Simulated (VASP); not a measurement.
# HfTiB4 (P6/mmm) in VASP: single point with PBEsol

Aim: the single point of HfTiB4 with PBEsol.

Everything below comes from runs of VASP 6.6.1. Logs are shortened: lines on timing, memory, paths and dates and some standing lists are left out, and cuts for length are marked.

**1. The cell of the first run**

It takes space group P6/mmm (No. 191, hexagonal). Conventional cell: a = 3.084 Å, b = 3.084 Å, c = 6.706 Å, α = 90.00°, β = 90.00°, γ = 120.00°. Within 3.4 Å of Hf (site symmetry 6/mmm) lie 12 B at 2.50 Å and 6 Hf at 3.08 Å and 2 Ti at 3.35 Å. Ti (site symmetry 6/mmm) has 12 B at 2.39 Å and 6 Ti at 3.08 Å within 3.2 Å. Within 2.4 Å of B (site symmetry 3m) lie 3 B at 1.78 Å and 3 Ti at 2.39 Å.

**2. Single point, PBEsol**

INCAR reads:

```
SYSTEM = HfTiB4
PREC = Accurate
ENCUT = 520
EDIFF = 1E-7
ISMEAR = 1
SIGMA = 0.05
LREAL = .False.
LASPH = .True.
NELM = 60
ALGO = Normal
ISIF = 2
LWAVE = .False.
LCHARG = .False.
GGA = PS
NBANDS = 26
```

KPOINTS reads:

```
Automatic mesh
0
Gamma
  10 10 4
  0 0 0
```

POSCAR reads:

```
HfTiB4
1.0
    3.0836140000      0.0000000000      0.0000000000
   -1.5418070000      2.6704880000      0.0000000000
    0.0000000000      0.0000000000      6.7056230000
Hf Ti B
1 1 4
Direct
    0.0000000000      0.0000000000      0.0000000000
    0.0000000000      0.0000000000      0.5000000000
    0.3333333333      0.6666666667      0.7377490000
    0.3333333333      0.6666666667      0.2622510000
    0.6666666667      0.3333333333      0.7377490000
    0.6666666667      0.3333333333      0.2622510000
```

Potentials or basis: VASP PAW PBE potentials, release 64 (Hf_pv, Ti_sv, B).

Launch:

```console
cat potpaw_PBE.64/Hf_pv/POTCAR potpaw_PBE.64/Ti_sv/POTCAR potpaw_PBE.64/B/POTCAR > POTCAR
mpirun -np 1 vasp_std > vasp.out
```

OUTCAR:

```text
SYSTEM = HfTiB4
   PREC = Accurate
   ENCUT = 520
   EDIFF = 1E-7
   ISMEAR = 1
   LREAL = .False.
   LASPH = .True.
   NELM = 60
   ISIF = 2
   GGA = PS

 ion  position               nearest neighbor table
   1  0.000  0.000  0.000-   3 2.50   4 2.50   5 2.50   6 2.50   5 2.50   6 2.50   3 2.50   4 2.50
                             5 2.50   6 2.50   3 2.50   4 2.50   2 3.35   2 3.35
   2  0.000  0.000  0.500-   3 2.39   4 2.39   5 2.39   6 2.39   5 2.39   6 2.39   3 2.39   4 2.39
                             5 2.39   6 2.39   3 2.39   4 2.39   1 3.35   1 3.35
   3  0.333  0.667  0.738-   5 1.78   5 1.78   5 1.78   2 2.39   2 2.39   2 2.39   1 2.50   1 2.50
                             1 2.50
   4  0.333  0.667  0.262-   6 1.78   6 1.78   6 1.78   2 2.39   2 2.39   2 2.39   1 2.50   1 2.50
                             1 2.50
   5  0.667  0.333  0.738-   3 1.78   3 1.78   3 1.78   2 2.39   2 2.39   2 2.39   1 2.50   1 2.50
                             1 2.50
   6  0.667  0.333  0.262-   4 1.78   4 1.78   4 1.78   2 2.39   2 2.39   2 2.39   1 2.50   1 2.50
                             1 2.50

  LATTYP: Found a hexagonal cell.
 ALAT       =     3.0836140000
 C/A-ratio  =     2.1745987014

  Lattice vectors:

 A1 = (   3.0836140000,   0.0000000000,   0.0000000000)
 A2 = (  -1.5418070000,   2.6704880000,   0.0000000000)
 A3 = (   0.0000000000,   0.0000000000,   6.7056230000)

Analysis of symmetry for initial positions (statically):
=====================================================================
 Subroutine PRICEL returns:
 Original cell was already a primitive cell.

 Routine SETGRP: Setting up the symmetry group for a
 hexagonal supercell.

 Subroutine GETGRP returns: Found 24 space group operations
 (whereof 24 operations were pure point group operations)
 out of a pool of 24 trial point group operations.

The static configuration has the point symmetry D_6h.

Analysis of symmetry for dynamics (positions and initial velocities):
=====================================================================
 Subroutine PRICEL returns:
 Original cell was already a primitive cell.

 Routine SETGRP: Setting up the symmetry group for a
 hexagonal supercell.

 Subroutine GETGRP returns: Found 24 space group operations
 (whereof 24 operations were pure point group operations)
 out of a pool of 24 trial point group operations.

The dynamic configuration has the point symmetry D_6h.

 Subroutine INISYM returns: Found 24 space group operations
 (whereof 24 operations are pure point group operations),
 and found     1 'primitive' translations

----------------------------------------------------------------------------------------

                                     Primitive cell

  volume of cell :      55.2192

  direct lattice vectors                    reciprocal lattice vectors
     3.083614000  0.000000000  0.000000000     0.324294805  0.187231697  0.000000000
    -1.541807000  2.670488000  0.000000000     0.000000000  0.374463394  0.000000000
     0.000000000  0.000000000  6.705623000     0.000000000  0.000000000  0.149128575

  length of vectors
     3.083614000  3.083613949  6.705623000     0.374463388  0.374463394  0.149128575

  position of ions in fractional coordinates (direct lattice)
     0.000000000  0.000000000  0.000000000
     0.000000000  0.000000000  0.500000000
     0.333333333  0.666666667  0.737749000
     0.333333333  0.666666667  0.262251000
     0.666666667  0.333333333  0.737749000
     0.666666667  0.333333333  0.262251000

  ion indices of the primitive-cell ions
   primitive index   ion index
                 1           1
                 2           2
                 3           3
                 4           4
                 5           5
                 6           6

----------------------------------------------------------------------------------------

 KPOINTS: Automatic mesh

Automatic generation of k-mesh.
 Grid dimensions read from file:
 generate k-points for:   10   10    4

 Generating k-lattice:

  Cartesian coordinates                     Fractional coordinates (reciprocal lattice)
     0.032429480  0.018723170  0.000000000     0.100000000  0.000000000  0.000000000
     0.000000000  0.037446339  0.000000000     0.000000000  0.100000000  0.000000000
     0.000000000  0.000000000  0.037282144     0.000000000  0.000000000  0.250000000

  Length of vectors
     0.037446339  0.037446339  0.037282144

  Shift w.r.t. Gamma in fractional coordinates (k-lattice)
     0.000000000  0.000000000  0.000000000

 Subroutine IBZKPT returns following result:
 ===========================================

 Found     42 irreducible k-points:

 Following reciprocal coordinates:
            Coordinates               Weight
  0.000000  0.000000  0.000000      1.000000
  0.100000  0.000000  0.000000      6.000000
  0.200000  0.000000  0.000000      6.000000
  0.300000 -0.000000  0.000000      6.000000
  0.400000 -0.000000  0.000000      6.000000
  0.500000  0.000000  0.000000      3.000000
[... 16 lines left out ...]
  0.300000  0.100000  0.250000     24.000000
  0.400000  0.100000  0.250000     24.000000
 [... further k-points ...]
   k-points           NKPTS =     42   k-points in BZ     NKDIM =     42   number of bands    NBANDS=     26
   number of dos      NEDOS =    301   number of ions     NIONS =      6
   total plane-waves  NPLWV =  28800
   dimension x,y,z NGX =    24 NGY =   24 NGZ =   50
   dimension x,y,z NGXF=    48 NGYF=   48 NGZF=  100
   ions per type =               1   1   4
   NGX,Y,Z   is equivalent  to a cutoff of  12.94, 12.94, 12.40 a.u.
   NGXF,Y,Z  is equivalent  to a cutoff of  25.88, 25.88, 24.79 a.u.
 SYSTEM =  HfTiB4
   PREC   = accura    normal or accurate (medium, high low for compatibility)
   ISTART =      0    job   : 0-new  1-cont  2-samecut
   ICHARG =      2    charge: 1-file 2-atom 10-const
   ISPIN  =      1    spin polarized calculation?
   LNONCOLLINEAR =      F non collinear calculations
   LSORBIT =      F    spin-orbit coupling
   LASPH  =      T    aspherical Exc in radial PAW
   ENCUT  =  520.0 eV  38.22 Ry    6.18 a.u.   5.73  5.73 12.47*2*pi/ulx,y,z
   NELM   =     60;   NELMIN=  2; NELMDL= -5     # of ELM steps
   EDIFF  = 0.1E-06   stopping-criterion for ELM
   LREAL  =      F    real-space projection
   EDIFFG = 0.1E-05   stopping-criterion for IOM
   NSW    =      0    number of steps for IOM
   IBRION =     -1    ionic relax: 0-MD 1-quasi-New 2-CG
   NFREE  =      0    steps in history (QN), initial steepest desc. (CG)
   ISIF   =      2    stress and relaxation
   ISYM   =      2    0-nonsym 1-usesym 2-fastsym
   POTIM  = 0.5000    time-step for ionic-motion
   TEBEG  =    0.0;   TEEND  =   0.0 temperature during run
   PSTRESS=    0.0 pullay stress
   NELECT =      34.0000    total number of electrons
   NUPDOWN=      -1.0000    fix difference up-down
   EMIN   =  10.00;   EMAX   =-10.00  energy-range for DOS
   EFERMI =   0.00;   METHOD = LEGACY
   ISMEAR =     1;   SIGMA  =   0.05  broadening in eV -4-tet -1-fermi 0-gaus
   EFERMI_NEDOS =   21; number of points for ismear=-14 and -15
   IALGO  =     38    algorithm
   IMIX   =      4    mixing-type and parameters
     AMIX     =   0.40;   BMIX     =  1.00
     AMIX_MAG =   1.60;   BMIX_MAG =  1.00
  volume/ion in A,a.u.               =       9.20        62.11
  Fermi-wavevector in a.u.,A,eV,Ry     =   1.392744  2.631904 26.391698  1.939735
  Thomas-Fermi vector in A             =   2.516457
   LORBIT       =      0    0 simple, 1 ext, 2 COOP (PROOUT), +10 PAW based schemes
   GGA     = PS    functional components
   LHFCALC =     F    Hartree Fock is set to
   AEXX    =    0.0000 exact exchange contribution
   IVDW    =     0    specifies the selected vdW correction
   LEPSILON=     F    determine dielectric tensor
   LRPA    =     F    only Hartree local field effects (RPA)
 non-spin polarized calculation
 Methfessel and Paxton  Order N= 1 SIGMA  =   0.05
  energy-cutoff  :      520.00
  volume of cell :       55.22
 maximum number of plane-waves:      1500
 NGX is ok and might be reduce to    24
   NGX = 11   NGY = 11   NGZ = 25

 number of electron      34.0000000 magnetization

 Free energy of the ion-electron system (eV)
  ---------------------------------------------------
  ext. energy  EPLUGINS =         0.00000000
  ---------------------------------------------------
  free energy    TOTEN  =       -53.56388365 eV

  energy without entropy =      -53.56413153  energy(sigma->0) =      -53.56396628

 E-fermi :   8.5371     XC(G=0): -12.7835

 val. band max:        8.5116815724   @ k =   0.3000   0.2000   0.0000
 cond. band min:       8.5702680077   @ k =   0.0000   0.0000   0.0000
 fundamental gap:      0.0585864352
 Fermi energy:         8.5371186132

 k-point     1 :       0.0000    0.0000    0.0000
  band No.  band energies     occupation
      1     -48.1684      2.00000
      2     -24.7117      2.00000
      3     -24.3459      2.00000
      4     -24.3459      2.00000
      5     -21.9272      2.00000
      6     -21.1933      2.00000
[... 18 lines left out ...]
     25      12.8403      0.00000
     26      14.2586      0.00000

 k-point     2 :       0.1000    0.0000    0.0000
  band No.  band energies     occupation
      1     -48.1642      2.00000
      2     -24.7049      2.00000
      3     -24.3795      2.00000
      4     -24.3535      2.00000
      5     -21.9100      2.00000
      6     -21.2845      2.00000
[... 18 lines left out ...]
     25      12.2547      0.00000
     26      14.6161      0.00000

 k-point     3 :       0.2000    0.0000    0.0000
  band No.  band energies     occupation
      1     -48.1530      2.00000
      2     -24.6871      2.00000
      3     -24.4668      2.00000
      4     -24.3733      2.00000
      5     -21.8645      2.00000
      6     -21.5164      2.00000
[... 572 lines left out ...]
 k-point    23 :       0.3000    0.1000    0.2500
  band No.  band energies     occupation
      1     -48.1314      2.00000
      2     -24.6512      2.00000
      3     -24.6172      2.00000
      4     -24.4261      2.00000
      5     -21.9020      2.00000
      6     -21.7781      2.00000
[... 18 lines left out ...]
     25      14.4924      0.00000
     26      14.6227      0.00000

 k-point    24 :       0.4000    0.1000    0.2500
  band No.  band energies     occupation
      1     -48.1236      2.00000
      2     -24.6717      2.00000
      3     -24.6389      2.00000
      4     -24.4436      2.00000
      5     -22.0377      2.00000
      6     -21.7456      2.00000
[... 18 lines left out ...]
     25      14.6605      0.00000
     26      15.4977      0.00000

 [... further k-points ...]
[... 5 lines left out ...]
  --------------------------------------------------------------------------------------
  -------------------------------------------------------------------------------------
  Total       -1.1103772     -1.1103772     -1.6394726     -0.0000000      0.0000000      0.0000000
  in kB      -32.2174636    -32.2174621    -47.5691054     -0.0000000      0.0000000      0.0000000
  external PRESSURE =     -37.3346771 kB  Pullay stress =       0.0000000 kB

 VOLUME and BASIS-vectors are now :
 -----------------------------------------------------------------------------
  energy-cutoff  :      520.00
  volume of cell :       55.22
      direct lattice vectors                 reciprocal lattice vectors
     3.083614000  0.000000000  0.000000000     0.324294805  0.187231697  0.000000000
    -1.541807000  2.670488000  0.000000000     0.000000000  0.374463394  0.000000000
     0.000000000  0.000000000  6.705623000     0.000000000  0.000000000  0.149128575

 POSITION                                       TOTAL-FORCE (eV/Angst)
 -----------------------------------------------------------------------------------
      0.00000      0.00000      0.00000        -0.000000      0.000000      0.000000
      0.00000      0.00000      3.35281        -0.000000      0.000000      0.000000
     -0.00000      1.78033      4.94707        -0.000000     -0.000000     -0.019298
     -0.00000      1.78033      1.75856        -0.000000     -0.000000      0.019298
      1.54181      0.89016      4.94707         0.000000      0.000000     -0.019298
      1.54181      0.89016      1.75856         0.000000      0.000000      0.019298
 -----------------------------------------------------------------------------------
    total drift:                                0.000000      0.000000      0.000000

  FREE ENERGIE OF THE ION-ELECTRON SYSTEM (eV)
  ---------------------------------------------------
  free  energy   TOTEN  =       -53.5638836488 eV

  energy  without entropy=      -53.5641315313  energy(sigma->0) =      -53.56396628
```

Run time: 2.4 min. Hardware: 1 thread of Intel Xeon 8259CL, shared host; peak memory 0.21 GiB.

Results:

```yaml
Free_energy: -53.5639 eV
Pressure: -3.7 GPa
Largest_force: 0.019 eV/Å
Band_gap_on_the_k_mesh: zero (bands 17 and 18 overlap by 0.44 eV)
```

Forces on the atoms (eV/Å):
```
Hf   0.000  0.000  0.000
Ti   0.000  0.000  0.000
B    0.000  0.000 -0.019
B    0.000  0.000  0.019
B    0.000  0.000 -0.019
B    0.000  0.000  0.019
```

Caveat: the cell stands under tension; the PAW data sets were made with another functional, which shifts forces and pressure a little; spin-orbit coupling is left out, which moves the levels of the heavy elements.

The gap in the log of VASP goes by the Fermi energy; the results here count the filled bands.